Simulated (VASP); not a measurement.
# Co on the Nd site in a supercell of NdCo2, part 2 of 5

Wanted: what Co on the Nd site costs in NdCo2 and how the lattice relaxes round it. The start is a cell from a database of measured crystal structures.

VASP 6.6.1, plane waves and PAW; the level of theory is named at each step.

Still holding for the runs below: The data set Nd_3 holds the 4f electrons frozen in the core, so no f bands or f moments appear. The magnetic state follows from one typed start and may not be the lowest. The k-mesh is coarse for a metal.

So far. Step 2 (The host at zero pressure): The run ended after 3 ionic steps, 0.164 eV below its first step, once forces and stress met EDIFFG = -0.02. The relaxed cell has a = 7.136 Å (conventional setting).

### Step 3. Relax the host again, on a new basis

Level of this step: PBEsol, spin-polarised from a ferromagnetic start, 4f electrons in the core; plane waves and PAW (Nd_3, Co) (VASP).

The volume changed by more than 5 %, so the plane waves of the start no longer fit; a second relaxation removes that error.

INCAR reads:

```
SYSTEM = NdCo2
PREC = Accurate
ENCUT = 350
EDIFF = 1E-06
NELM = 120
ISMEAR = 0
SIGMA = 0.05
LREAL = .FALSE.
ALGO = Normal
GGA = PS
NBANDS = 38
ISPIN = 2
MAGMOM = 0 0 2 2 2 2
LMAXMIX = 6
LORBIT = 11
LWAVE = .FALSE.
LCHARG = .FALSE.
KPAR = 4
IBRION = 2
NSW = 30
ISIF = 3
EDIFFG = -0.02
POTIM = 0.4
```

POSCAR reads:

```
NdCo2
1.0
    0.0000000000      3.5682379609      3.5682379609
    3.5682379609      0.0000000000      3.5682379609
    3.5682379609      3.5682379609      0.0000000000
Nd Co
2 4
Direct
    0.7500000000      0.7500000000      0.7500000000
    0.5000000000      0.5000000000      0.5000000000
    0.1250000000      0.6250000000      0.1250000000
    0.1250000000      0.1250000000      0.6250000000
    0.6250000000      0.1250000000      0.1250000000
    0.1250000000      0.1250000000      0.1250000000
```

KPOINTS reads:

```
Automatic mesh
0
Gamma
5 5 5
0 0 0
```

Potentials, in the order of the species: Nd_3 and Co (PBE family, release 64).

Started as:

```
mpirun -np 4 vasp_std
```

The program printed:

```text
[banner, memory and clock lines left out]
running    4 mpi-ranks, on    1 nodes
 distrk:  each k-point on    1 cores,    4 groups
 distr:  one band on    1 cores,    1 groups

 POSCAR found type information on POSCAR NdCo
 POSCAR found :  2 types and       6 ions
 [... a notice as in an earlier step ...]

 LDA part: xc-table for (Slater+PW92), standard interpolation
 POSCAR, INCAR and KPOINTS ok, starting setup
 FFT: planning ... GRIDC
 FFT: planning ... GRID_SOFT
 FFT: planning ... GRID
 WAVECAR not read
 entering main loop
       N       E                     dE             d eps       ncg     rms          rms(c)
DAV:   1     0.440384463403E+03    0.44038E+03   -0.20129E+04  1520   0.134E+03
DAV:   2    -0.995409610419E+01   -0.45034E+03   -0.43464E+03  1532   0.378E+02
DAV:   3    -0.500649403244E+02   -0.40111E+02   -0.36834E+02  2194   0.120E+02
DAV:   4    -0.535465437772E+02   -0.34816E+01   -0.33973E+01  2426   0.276E+01
DAV:   5    -0.536382872762E+02   -0.91743E-01   -0.91682E-01  2332   0.445E+00    0.362E+01
DAV:   6    -0.100360824432E+03   -0.46723E+02   -0.37734E+02  1920   0.212E+02    0.749E+01
DAV:   7    -0.440789023621E+02    0.56282E+02   -0.17746E+02  1820   0.102E+02    0.149E+01
DAV:   8    -0.417391953744E+02    0.23397E+01   -0.13072E+01  2234   0.232E+01    0.587E+00
DAV:   9    -0.415554836087E+02    0.18371E+00   -0.23511E+00  2378   0.913E+00    0.323E+00
DAV:  10    -0.415426871587E+02    0.12796E-01   -0.15333E-01  2354   0.312E+00    0.145E+00
DAV:  11    -0.415424609394E+02    0.22622E-03   -0.28007E-02  2118   0.142E+00    0.109E+00
DAV:  12    -0.415430688908E+02   -0.60795E-03   -0.61895E-03  2068   0.619E-01    0.392E-01
DAV:  13    -0.415418328863E+02    0.12360E-02   -0.27050E-03  2026   0.298E-01    0.164E-01
DAV:  14    -0.415417885828E+02    0.44304E-04   -0.45888E-04  2148   0.116E-01    0.121E-01
DAV:  15    -0.415417627230E+02    0.25860E-04   -0.27326E-05  2316   0.316E-02    0.834E-02
DAV:  16    -0.415417302396E+02    0.32483E-04   -0.62815E-05  2050   0.624E-02    0.169E-02
DAV:  17    -0.415417285657E+02    0.16739E-05   -0.10515E-05  1698   0.212E-02    0.452E-03
DAV:  18    -0.415417284207E+02    0.14498E-06   -0.58156E-07   816   0.610E-03
   1 F= -.41541728E+02 E0= -.41537454E+02  d E =-.415417E+02  mag=     2.3009
 curvature:   0.00 expect dE= 0.000E+00 dE for cont linesearch  0.000E+00
 trial: gam= 0.00000 g(F)=  0.379E-49 g(S)=  0.125E-04 ort = 0.000E+00 (trialstep = 0.100E+01)
 search vector abs. value=  0.125E-04
 reached required accuracy - stopping structural energy minimisation
```

Wall time 32 s (4 MPI ranks of Intel Xeon Platinum 8488C (Sapphire Rapids), shared host); peak memory 0.86 GiB.

OUTCAR, selected parts (step 3):

```text
  LATTYP: Found a face centered cubic cell.
 ALAT       =     7.1364759218

 Found     10 irreducible k-points:

   ENCUT  =  350.0 eV  25.72 Ry    5.07 a.u.   7.70  7.70  7.70*2*pi/ulx,y,z

   NELECT =      58.0000    total number of electrons

 E-fermi :   7.5144

 spin component 1
 k-point     1 :       0.0000    0.0000    0.0000
  band No.  band energies     occupation
    ...
     24       6.6632      1.00000
     25       6.6632      1.00000
     26       6.7013      1.00000
     27       6.7014      1.00000
     28       6.7014      1.00000
     29       7.7276      0.00000
     30       7.7276      0.00000
     31       7.7276      0.00000
     32       8.1422      0.00000
     33       8.1422      0.00000
    ...

 k-point     2 :       0.2000    0.0000    0.0000
  band No.  band energies     occupation
    ...
     25       6.6812      1.00000
     26       6.6834      1.00000
     27       6.9061      1.00000
     28       6.9061      1.00000
     29       7.0457      1.00000
     30       7.7154      0.00000
     31       7.7274      0.00000
     32       7.7308      0.00000
     33       7.7308      0.00000
     34       8.4982      0.00000
    ...

 k-point     3 :       0.4000    0.0000    0.0000
  band No.  band energies     occupation
    ...
     25       6.6545      1.00000
     26       6.6971      1.00000
     27       6.6971      1.00000
     28       6.8338      1.00000
     29       6.8338      1.00000
     30       7.7270      0.00000
     31       8.2172      0.00000
     32       8.2172      0.00000
     33       8.3397      0.00000
     34       8.7478      0.00000
    ...

 k-point     4 :       0.2000    0.2000    0.0000
  band No.  band energies     occupation
    ...
     27       6.8417      1.00000
     28       6.9587      1.00000
     29       7.2039      1.00000
     30       7.2039      1.00000
     31       7.3308      1.00000
     32       7.9180      0.00000
     33       8.0858      0.00000
     34       8.5811      0.00000
     35       8.5811      0.00000
     36       9.8308      0.00000
    ...

  Total        0.0254201      0.0254201      0.0254201     -0.0000000      0.0000000     -0.0000000
  in kB        0.4482257      0.4482257      0.4482257     -0.0000000      0.0000000     -0.0000000
  external PRESSURE =       0.4482257 kB  Pullay stress =       0.0000000 kB

  energy-cutoff  :      350.00
  volume of cell :       90.86
      direct lattice vectors                 reciprocal lattice vectors
     0.000000000  3.568237961  3.568237961    -0.140125184  0.140125184  0.140125184
     3.568237961  0.000000000  3.568237961     0.140125184 -0.140125184  0.140125184
     3.568237961  3.568237961  0.000000000     0.140125184  0.140125184 -0.140125184

 POSITION                                       TOTAL-FORCE (eV/Angst)
 -----------------------------------------------------------------------------------
      5.35236      5.35236      5.35236         0.000000     -0.000000      0.000000
      3.56824      3.56824      3.56824        -0.000000     -0.000000      0.000000
      2.67618      0.89206      2.67618         0.000000      0.000000     -0.000000
      2.67618      2.67618      0.89206         0.000000      0.000000     -0.000000
      0.89206      2.67618      2.67618         0.000000      0.000000     -0.000000
      0.89206      0.89206      0.89206         0.000000      0.000000     -0.000000
 -----------------------------------------------------------------------------------
    total drift:                                0.000000      0.000000      0.000000

  FREE ENERGIE OF THE ION-ELECTRON SYSTEM (eV)
  ---------------------------------------------------
  free  energy   TOTEN  =       -41.5417284207 eV

  energy  without entropy=      -41.5331800312  energy(sigma->0) =      -41.53745423

 total charge
# of ion       s       p       d       tot
------------------------------------------
    1        2.160   5.820   1.235   9.214
    2        2.160   5.820   1.235   9.214
    3        0.510   0.420   7.313   8.243
    4        0.510   0.420   7.313   8.243
    5        0.510   0.420   7.313   8.243
    6        0.510   0.420   7.313   8.243
--------------------------------------------------
tot          6.360  13.318  31.721  51.400

 magnetization (x)
# of ion       s       p       d       tot
------------------------------------------
    1       -0.010  -0.013  -0.118  -0.141
    2       -0.010  -0.013  -0.118  -0.141
    3       -0.005  -0.020   0.725   0.700
    4       -0.005  -0.020   0.725   0.700
    5       -0.005  -0.020   0.725   0.700
    6       -0.005  -0.020   0.725   0.700
--------------------------------------------------
tot         -0.040  -0.107   2.662   2.516

[... 6 parts as in an earlier step ...]

[... 10 further parts left out ...]
```

CONTCAR:

```
NdCo2
   1.00000000000000
     0.0000000000000000    3.5682379608999999    3.5682379608999999
     3.5682379608999999    0.0000000000000000    3.5682379608999999
     3.5682379608999999    3.5682379608999999    0.0000000000000000
  Nd              Co
     2     4
Direct
     0.7500000000000000    0.7500000000000000    0.7500000000000000
     0.5000000000000000    0.5000000000000000    0.5000000000000000
     0.1250000000000000    0.6250000000000000    0.1250000000000000
     0.1250000000000000    0.1250000000000000    0.6250000000000000
     0.6250000000000000    0.1250000000000000    0.1250000000000000
     0.1250000000000000    0.1250000000000000    0.1250000000000000
```

Little changed from the start: no atom moved by 0.005 Å and no cell edge by 0.1 %.

Numbers from this step:

```yaml
electronic_cycles: 18
free_energy_toten: -41.54 eV
energy_at_zero_smearing: -41.54 eV
moment_of_the_cell_from_the_last_line_of_the_log: 2.301 μB
```

The start already met the threshold, so nothing moved.

(Part 2 of 5 ends here.)

[Lines on the potential files, build, host, timing and source positions are cut from VASP's logs without a mark.]

[Logs are printed without paths, hosts, clocks, repeated set-up lines and the standing remarks that a program may print on its own settings, such as how far it seeks lower states.]

[Hosts, paths, dates, database ids (printed as entryN), source tags and the programs' standing remarks are cut or masked in the printed files.]

[In band tables of VASP the shares of atoms and orbitals are scaled to a sum of 1 inside the atoms' spheres.]

[Runs that stopped without an error message from VASP are left out.]
